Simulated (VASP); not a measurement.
Set up this calculation in VASP 6.6.1, as the native input.

| Quantity | Value |
| --- | --- |
| Task | single point |
| Functional | LDA |
| Potentials or basis | VASP PAW LDA potentials, release 64 (Rh_pv, Ti_sv) |
| Cutoff | 900 eV |
| k mesh | 12 × 12 × 12 |
| Occupations | fermi-dirac, width 0.05 eV |
| Spin | no spin polarisation |
| Further INCAR settings | ADDGRID = False; ALGO = Normal; EDIFF = 1e-08 |

The structure of TiRh lies in POSCAR:

```
TiRh
1.0
    3.1152020000      0.0000000000      0.0000000000
    0.0000000000      3.1152020000      0.0000000000
    0.0000000000      0.0000000000      3.1152020000
Rh Ti
1 1
Direct
    0.0000000000      0.0000000000      0.0000000000
    0.5000000000      0.5000000000      0.5000000000
```

The cell comes from a database or a generator and needn't be the stable form of this composition.

These files were run (other wordings do the same):

INCAR

```
SYSTEM = TiRh
  ADDGRID = .False.
  ALGO = Normal
  EDIFF = 1E-8
  ENCUT = 900
  ISIF = 2
  ISMEAR = -1
  LASPH = .True.
  LCHARG = .False.
  LREAL = .False.
  LWAVE = .False.
  NELM = 100
  PREC = Accurate
  SIGMA = 0.05
```

KPOINTS

```
k-points
0
Gamma
  12 12 12
  0 0 0
```

Potentials or basis: VASP PAW LDA potentials, release 64 (Rh_pv, Ti_sv).

Command:

```bash
$ cat potpaw_LDA.64/Rh_pv/POTCAR potpaw_LDA.64/Ti_sv/POTCAR > POTCAR
$ mpirun -np 1 vasp_std > vasp.out
```

Results of the run:

| Quantity | Value |
| --- | --- |
| Pressure | -12.8 GPa |
| Band gap on the k mesh | none (metal or under the smearing width) |

Run time: 58 s on 1 thread of Intel(R) Xeon(R) 6975P-C (Granite Rapids), with other jobs on the host, peak memory 0.23 GiB.
